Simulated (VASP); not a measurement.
**Lu2PN with PBEsol + D4: from relaxation to properties**

Wanted: the relaxed cell of Lu2PN and its properties. The steps: rough relaxation of the start cell, full relaxation (PBEsol + D4), single point with fields (PBEsol + D4), bands along the symmetry lines (PBEsol + D4), total and projected DOS (PBEsol + D4), electric field gradients (PBEsol + D4) and vibrations at Γ (PBEsol + D4). The cell is invented: it takes the structure of COD entry 9008846, GaP (space group 216 there), with some of its atoms replaced by other elements, volume scaled by an estimate. It may not be a known or stable phase.

Main program and level: VASP 6.6.1; PBEsol with D4, 4f electrons in the core; plane waves and PAW (Lu_3, P, N); invented cell.

Most raw output is cut from this account.

## 1. The starting structure

Before any relaxation, the start is as follows. The structure is trigonal, space group R3m (No. 160). Conventional cell: a = 3.693 Å, b = 3.693 Å, c = 18.090 Å, α = 90.00°, β = 90.00°, γ = 120.00°. Nearest to Lu lie 3 P at 2.26 Å and 1 N at 2.26 Å. Nearest to Lu lie 3 N at 2.26 Å and 1 P at 2.26 Å. Nearest to P lie 4 Lu at 2.26 Å. N has 4 Lu at 2.26 Å nearest. It derives from GaP. it takes the structure of COD entry 9008846, GaP (space group 216 there), with some of its atoms replaced by other elements, volume scaled by an estimate. Farther neighbours and most contacts between anions are not listed.

## 2. Rough relaxation of the start cell

The start is only an estimate, so a cheap relaxation brings it near a minimum before any careful run. PBEsol restores the gradient expansion of exchange and is tuned for the cells of solids. A dispersion term adds the long-range attraction that semilocal functionals lack. D4 lets the coefficients depend on atomic charges too.

Contents of INCAR:

```
SYSTEM = Lu2PN
PREC = Normal
ENCUT = 520
EDIFF = 1E-05
NELM = 60
ISMEAR = 0
SIGMA = 0.05
LREAL = .FALSE.
ALGO = Fast
GGA = PS
IVDW = 13
NBANDS = 20
LORBIT = 11
LWAVE = .FALSE.
LCHARG = .FALSE.
KPAR = 2
IBRION = 2
NSW = 40
ISIF = 3
EDIFFG = -0.04
```

Contents of POSCAR:

```
Lu2PN
1.0
    1.8463310000      1.0659800000      6.0300930000
   -1.8463310000      1.0659800000      6.0300930000
    0.0000000000     -2.1319600000      6.0300930000
Lu P N
2 1 1
Direct
    0.5000000000      0.5000000000      0.5000000000
    0.0000000000      0.0000000000      0.0000000000
    0.1250000000      0.1250000000      0.1250000000
    0.6250000000      0.6250000000      0.6250000000
```

Contents of KPOINTS:

```
Automatic mesh
0
Gamma
5 5 5
0 0 0
```

PAW data sets: Lu_3, P and N (PBE family, release 64).

The run is started by

```sh
> mpirun -np 2 vasp_std
```

It took 4.6 min on 2 MPI ranks of AMD EPYC 7R43, shared host; peak memory 0.39 GiB.

The data set Lu_3 holds the 4f electrons frozen in the core, so no f bands or f moments appear. The gap is read on the k-mesh alone, so it is an upper bound where the band edges lie off the mesh. This relaxation is a rough one on cheap settings, only to bring the start near its minimum. The PAW data sets were made with PBE, which is usual practice but a small mismatch for other functionals. After so large a change of volume the plane waves of the start cell no longer fit, so the final stress carries a basis-set error. The run keeps the 6 symmetry operations of its start, so it cannot find a distortion of lower symmetry.

Relaxation path:

| step | energy less that of the first step (eV) | largest force (eV/Å) | pressure (GPa) | volume (Å³) |
| --- | --- | --- | --- | --- |
| 1 | 0.0000 | 6.4178 | 28.43 | 71.21 |
| 2 | -1.1300 | 0.8345 | -14.58 | 108.98 |
| 3 | -2.3285 | 1.6869 | -4.43 | 90.13 |
| 4 | -2.3342 | 1.8403 | -3.55 | 89.19 |
| 5 | -2.3343 | 1.9107 | -3.16 | 88.78 |
| 6 | -2.5210 | 0.5882 | 0.02 | 85.16 |
| 7 | -2.5220 | 0.6719 | 0.20 | 84.90 |
| 8 | -2.5799 | 0.3790 | 0.12 | 84.19 |
| 9 | -2.5837 | 0.5348 | 0.14 | 83.95 |
| 10 | -2.5996 | 0.2718 | -0.25 | 84.03 |
| 11 | -2.6029 | 0.1725 | -0.45 | 84.08 |
| 12 | -2.6030 | 0.1716 | -0.48 | 84.09 |
| 13 | -2.6058 | 0.0992 | 0.45 | 83.26 |
| 14 | -2.6060 | 0.1229 | 0.28 | 83.42 |
| 15 | -2.6069 | 0.0189 | 0.02 | 83.66 |

| conventional cell, symmetrised | before | after | change |
| --- | --- | --- | --- |
| a (Å) | 3.693 | 3.807 | +3.1 % |
| b (Å) | 3.693 | 3.807 | +3.1 % |
| c (Å) | 18.090 | 19.994 | +10.5 % |
| volume (Å³/atom) | 17.80 | 20.91 | +17.5 % |

The atoms that moved most (Å, as changes of fractional coordinates times the final cell):

| atom | dx | dy | dz | length |
| --- | --- | --- | --- | --- |
| Lu1 | 0.000 | 0.000 | 0.321 | 0.321 |
| Lu2 | 0.000 | 0.000 | -0.218 | 0.218 |
| P3 | 0.000 | 0.000 | -0.112 | 0.112 |
| N4 | 0.000 | 0.000 | 0.009 | 0.009 |

The relaxed structure:

```cif
data_structure
_symmetry_space_group_name_H-M 'P 1'
_symmetry_Int_Tables_number 1
_cell_length_a 7.0179
_cell_length_b 7.0179
_cell_length_c 7.0179
_cell_angle_alpha 31.477
_cell_angle_beta 31.477
_cell_angle_gamma 31.477
_cell_volume 83.66
loop_
_atom_site_label
_atom_site_type_symbol
_atom_site_fract_x
_atom_site_fract_y
_atom_site_fract_z
_atom_site_occupancy
Lu1 Lu 0.51606 0.51606 0.51606 1
Lu2 Lu 0.98908 0.98908 0.98908 1
P3 P 0.11941 0.11941 0.11941 1
N4 N 0.62544 0.62544 0.62544 1
```

This step gave:

* electrons: 28
* bands: 20
* irreducible k-points: 19
* symmetry operations: 6
* free energy (TOTEN): -29.43 eV
* Fermi energy: 2.698 eV
* pressure: 0.01904 GPa
* metallic: no
* valence top at k: 0.4, 0.4, 0
* conduction bottom at k: 0, 0, 0
* least direct gap at k: 0.4, 0.4, 0
* SCF cycles over all ionic steps: 131
* gap on the k-mesh: 0.9656 eV
* least direct gap on the k-mesh: 1.022 eV

It ends with a largest force of 0.019 eV/Å and a pressure of 0.02 GPa.

## 3. Full relaxation (PBEsol + D4)

Properties are meant for the cell that this level of theory prefers, so cell and atoms are relaxed first (ISIF = 3) until forces and stress are small; EDIFFG sets the threshold.

Contents of INCAR:

```
SYSTEM = Lu2PN
PREC = Accurate
ENCUT = 520
EDIFF = 1E-06
NELM = 100
ISMEAR = 0
SIGMA = 0.05
LREAL = .FALSE.
ALGO = Normal
GGA = PS
IVDW = 13
NBANDS = 20
LORBIT = 11
LWAVE = .FALSE.
LCHARG = .FALSE.
KPAR = 2
IBRION = 2
NSW = 60
ISIF = 3
EDIFFG = -0.01
```

Contents of POSCAR:

```
Lu2PN
1.0
    1.9035646143      1.0990238651      6.6647543333
   -1.9035646143      1.0990238651      6.6647543333
    0.0000000000     -2.1980477303      6.6647543333
Lu P N
2 1 1
Direct
    0.5160612763      0.5160612763      0.5160612763
    0.9890845380      0.9890845380      0.9890845380
    0.1194109125      0.1194109125      0.1194109125
    0.6254432732      0.6254432732      0.6254432732
```

Contents of KPOINTS:

```
Automatic mesh
0
Gamma
6 6 6
0 0 0
```

The run is started by

```sh
> mpirun -np 2 vasp_std
```

It took 5.3 min on 2 MPI ranks; peak memory 0.83 GiB.

Little changed from the start: no atom moved by 0.005 Å and no cell edge by 0.1 %.

This step gave:

- irreducible k-points: 32
- free energy (TOTEN): -29.44 eV
- Fermi energy: 2.767 eV
- pressure: -0.02772 GPa
- valence top at k: 0.5, 0.5, 0
- least direct gap at k: 0.5, 0.5, 0
- SCF cycles over all ionic steps: 25
- gap on the k-mesh: 0.9439 eV
- least direct gap on the k-mesh: 0.9501 eV

It ends with a largest force of 0.010 eV/Å and a pressure of -0.03 GPa.

## 4. Single point with fields (PBEsol + D4)

A single point on the relaxed cell gives a clean self-consistent state, with density, ELF and potential written out.

Changes to INCAR since step 3:

```diff
@@ -14,7 +14,5 @@
 LWAVE = .FALSE.
-LCHARG = .FALSE.
-KPAR = 2
-IBRION = 2
-NSW = 60
-ISIF = 3
-EDIFFG = -0.01
+LCHARG = .TRUE.
+ISIF = 2
+LELF = .TRUE.
+LVHAR = .TRUE.
```

Contents of POSCAR:

```
Lu2PN
1.0
    1.9043254838      1.0994631537      6.6700154170
   -1.9043254838      1.0994631537      6.6700154170
    0.0000000000     -2.1989263075      6.6700154170
Lu P N
2 1 1
Direct
    0.5161020881      0.5161020881      0.5161020881
    0.9890594139      0.9890594139      0.9890594139
    0.1194085307      0.1194085307      0.1194085307
    0.6254299674      0.6254299674      0.6254299674
```

KPOINTS is that of step 3.

The run is started by

```sh
> mpirun -np 2 vasp_std
```

The job ended after 2.8 min (2 MPI ranks; peak memory 0.53 GiB; 5.5 min of CPU time).

This step gave:

* SCF cycles: 13
* Fermi energy: 2.771 eV
* pressure: -0.01669 GPa
* gap on the k-mesh: 0.944 eV
* least direct gap on the k-mesh: 0.9503 eV

Valence electrons inside each PAW sphere by angular momentum. Sphere charges, by row:

| atom | s (e) | p (e) | d (e) | tot (e) |
| --- | --- | --- | --- | --- |
| Lu1 | 0.463 | 6.736 | 1.305 | 8.504 |
| Lu2 | 0.404 | 6.624 | 1.092 | 8.12 |
| P3 | 1.038 | 1.609 | 0 | 2.647 |
| N4 | 1.244 | 2.415 | 0 | 3.659 |

Electrostatic potential energy in the ac plane of the cell as run, not the conventional one, at fractional y = 0.119, with atoms of P within 0.2 Å of it. With pseudopotentials it is smooth inside the atoms' cores, unlike the true potential.

Ten even steps from '0' (-65 eV) to '9' (4 eV), each cell a mean:
```
78873248999999987777
78898668999999988777
77889988999999998877
77789999999999999887
77788999999999999988
88888999999999899999
98888899999999999999
99988899999999999999
99999999999999999999
99999999999999999999
99999999999999999999
99999999999999999999
99999999999999999888
68999999999999999864
14899999999988999962
00279999999988889983
10027999999988888897
60002899999998877888
85000489999998877788
88610169999999877777
```
Columns run along a (7.0 Å; values clipped at the 3rd and 97th percentile), rows up along c (7.0 Å). Atoms in or near the plane, at fractional coordinates: P at (0.12, 0.12).

Valence density in the ac plane of the cell as run, not the conventional one, at fractional y = 0.119, with atoms of P within 0.2 Å of it. It is the smooth field of the valence electrons, not physical close to the nuclei.

Ten even steps from '0' (-0.1 e/Å³) to '9' (2.5 e/Å³), each cell a mean:
```
31122332110000014897
63112222110000002599
85211122111000000258
76310111111000000024
34421001111000000001
12221000000000000000
00111000000000000000
00000000000000000000
00000000000000000000
00000000000000011100
00000000000000011111
10000000000000011111
11000000000000011222
22100000000000001223
23210000000000001123
21221000000001110122
20022100000001221112
22002210000001243211
22201321000000246531
12222221100000137863
```
Columns run along a (7.0 Å), rows up along c (7.0 Å). Atoms in or near the plane, at fractional coordinates: P at (0.12, 0.12).

ELF in the ac plane of the cell as run, not the conventional one, at fractional y = 0.119, with atoms of P within 0.2 Å of it. It is the smooth field of the valence electrons, not physical close to the nuclei.

Ten even steps from '_' (0.04) to '@' (0.85), each cell a mean:
```
::--%%@@@@%%@@@@%%**::________..::..__..
::::--##@@@@@@@@@@##--..________..::____
..--::--##@@@@@@@@%%==..__________..::..
::====::::##@@@@@@%%++..____________..::
::--++--..::**%%%%##++::______________..
__::--==::__..==++++==::________________
____......____..::--::..________________
__________________......________________
________________________....::::......__
..______________________..::==++++==--::
==::________......______..--++##%%%%##**
##++::..____..::::..______::++%%@@@@@@%%
@@%%++::..__....::..______..==%%@@@@@@@@
@@@@%%**--____......________..**@@@@@@@@
%%%%%%%%**::__________________::##@@@@%%
**++##%%%%**--..__________..::..::##@@@@
##--::**%%%%**::..________..==--::--##@@
@@**::::##%%%%++::________..--++==::--%%
%%@@**--++%%@@%%++::________::--==--::--
==%%@@##**%%@@@@##==..________::::..::::
```
Columns run along a (7.0 Å), rows up along c (7.0 Å). Atoms in or near the plane, at fractional coordinates: P at (0.12, 0.12).

In this run the pressure is -0.02 GPa, small enough to go on.

## 5. Bands along the symmetry lines (PBEsol + D4)

Levels along the symmetry lines show where the bands peak and cross; KPOINTS_OPT computes them in the converged potential.

Contents of INCAR:

```
SYSTEM = Lu2PN
PREC = Accurate
ENCUT = 520
EDIFF = 1E-06
NELM = 100
ISMEAR = 0
SIGMA = 0.05
LREAL = .FALSE.
ALGO = Normal
GGA = PS
IVDW = 13
NBANDS = 28
LORBIT = 11
LWAVE = .FALSE.
LCHARG = .FALSE.
KPAR = 2
```

POSCAR is that of step 4.

KPOINTS is that of step 4.

Contents of KPOINTS_OPT:

```
Line mode
16
Line-mode
Reciprocal
  0.00000000   0.00000000   0.00000000 GAMMA
  0.50000000   0.00000000   0.00000000 L

  0.50000000   0.00000000   0.00000000 L
  0.50000000   0.18478075  -0.18478075 B1

  0.81521925   0.50000000   0.18478075 B
  0.50000000   0.50000000   0.50000000 Z

  0.50000000   0.50000000   0.50000000 Z
  0.00000000   0.00000000   0.00000000 GAMMA

  0.00000000   0.00000000   0.00000000 GAMMA
  0.34239038   0.00000000  -0.34239038 X

  0.65760962   0.34239038   0.00000000 Q
  0.50000000   0.50000000   0.00000000 F

  0.50000000   0.50000000   0.00000000 F
  0.65760962   0.65760962   0.18478075 P1

  0.65760962   0.65760962   0.18478075 P1
  0.50000000   0.50000000   0.50000000 Z

  0.50000000   0.00000000   0.00000000 L
  0.81521925   0.34239038   0.34239038 P
```

The run is started by

```sh
> mpirun -np 2 vasp_std
```

The job ended after 15 min (2 MPI ranks; peak memory 0.77 GiB; 31 min of CPU time).

Spin-orbit coupling is off here; with elements this heavy it splits and shifts levels by tenths of an eV or more.

Numbers from this step:

| Quantity | Value |
| --- | --- |
| SCF cycles | 14 |
| bands | 28 |
| Fermi energy | 2.724 eV |
| pressure | -0.01919 GPa |
| least gap on mesh and path | 0.9439 eV |
| least direct gap on mesh and path | 0.9501 eV |

Electronic bands along the path, in eV, zero at the valence-band top; v1 is the highest filled band, c1 the lowest empty one:

| point | v4 | v3 | v2 | v1 | c1 | c2 | c3 | c4 |
| --- | --- | --- | --- | --- | --- | --- | --- | --- |
| Γ | -2.37 | -1.92 | -0.24 | -0.24 | 0.94 | 3.92 | 4.22 | 4.22 |
| 0.47 of the way | -2.06 | -1.77 | -1.34 | -0.09 | 1.54 | 2.93 | 3.50 | 4.05 |
| L | -1.85 | -1.67 | -1.41 | -0.08 | 1.82 | 1.83 | 3.60 | 4.51 |
| 0.53 of the way | -2.19 | -2.02 | -1.14 | -0.58 | 1.61 | 2.29 | 2.97 | 4.24 |
| B1 | -2.27 | -1.59 | -1.03 | -0.93 | 1.47 | 2.30 | 3.33 | 4.04 |
| jump to B | -2.27 | -1.59 | -1.03 | -0.93 | 1.47 | 2.30 | 3.33 | 4.04 |
| 0.47 of the way | -1.94 | -1.77 | -1.07 | -0.32 | 1.96 | 2.88 | 3.38 | 4.54 |
| Z | -2.34 | -2.34 | -0.17 | -0.17 | 3.12 | 3.64 | 3.64 | 3.83 |
| 0.47 of the way | -2.36 | -2.21 | -0.20 | -0.20 | 1.91 | 3.89 | 3.89 | 4.00 |
| Γ | -2.37 | -1.92 | -0.24 | -0.24 | 0.94 | 3.92 | 4.22 | 4.22 |
| 0.47 of the way | -1.95 | -1.79 | -1.45 | -0.18 | 1.32 | 2.93 | 3.54 | 4.12 |
| X | -2.38 | -1.65 | -1.03 | -0.91 | 1.46 | 2.32 | 3.26 | 3.99 |
| jump to Q | -2.38 | -1.65 | -1.03 | -0.91 | 1.46 | 2.32 | 3.26 | 3.99 |
| 0.47 of the way | -1.99 | -1.29 | -0.99 | -0.58 | 1.06 | 3.10 | 3.41 | 4.32 |
| F | -1.73 | -1.39 | -0.92 | 0.00 | 0.95 | 3.21 | 3.74 | 4.52 |
| 0.53 of the way | -1.73 | -1.44 | -0.95 | -0.01 | 0.98 | 3.18 | 3.70 | 4.55 |
| P1 | -1.72 | -1.54 | -1.01 | -0.03 | 1.06 | 3.02 | 3.71 | 4.62 |
| 0.47 of the way | -2.00 | -1.97 | -1.00 | -0.07 | 1.84 | 3.24 | 3.52 | 4.38 |
| Z | -2.34 | -2.34 | -0.17 | -0.17 | 3.12 | 3.64 | 3.64 | 3.83 |
| jump to L | -1.85 | -1.67 | -1.41 | -0.08 | 1.82 | 1.83 | 3.60 | 4.51 |
| 0.47 of the way | -1.77 | -1.68 | -1.28 | -0.07 | 1.37 | 2.39 | 3.63 | 4.56 |
| P | -1.72 | -1.54 | -1.01 | -0.03 | 1.06 | 3.02 | 3.71 | 4.62 |

Of the projections kept (Lu, P, N), the largest for each band there; the rest of the weight can lie on other orbitals:

| point | v4 | v3 | v2 | v1 | c1 | c2 | c3 | c4 |
| --- | --- | --- | --- | --- | --- | --- | --- | --- |
| Γ | N 0.54 | Lu 0.49 | Lu 0.56 | Lu 0.56 | Lu 0.69 | Lu 0.74 | Lu 0.96 | Lu 0.96 |
| L | N 0.48 | N 0.57 | Lu 0.54 | P 0.51 | Lu 0.94 | Lu 0.83 | Lu 0.76 | Lu 0.93 |
| B1 | Lu 0.49 | Lu 0.52 | Lu 0.50 | Lu 0.47 | Lu 0.87 | Lu 0.90 | Lu 0.76 | Lu 0.94 |
| B | Lu 0.49 | Lu 0.52 | Lu 0.50 | Lu 0.47 | Lu 0.87 | Lu 0.90 | Lu 0.76 | Lu 0.94 |
| Z | N 0.55 | N 0.55 | Lu 0.55 | Lu 0.55 | Lu 0.54 | Lu 0.94 | Lu 0.94 | Lu 0.61 |
| Γ | N 0.54 | Lu 0.49 | Lu 0.56 | Lu 0.56 | Lu 0.69 | Lu 0.74 | Lu 0.96 | Lu 0.96 |

The path finds the gap of the mesh within 0.02 eV, so the mesh comes close to both band edges.

(Continued in part 2 of 2.)

[Lines on the potential files, build, host, timing and source positions are cut from VASP's logs without a mark.]

[Logs are printed without paths, hosts, clocks, repeated set-up lines and the standing remarks that a program may print on its own settings, such as how far it seeks lower states.]

[Hosts, paths, dates, database ids (printed as entryN), source tags and the programs' standing remarks are cut or masked in the printed files.]

[A measured line is paired with the nearest computed mode of its activity, which favours agreement.]

[In band tables of VASP the shares of atoms and orbitals are scaled to a sum of 1 inside the atoms' spheres.]
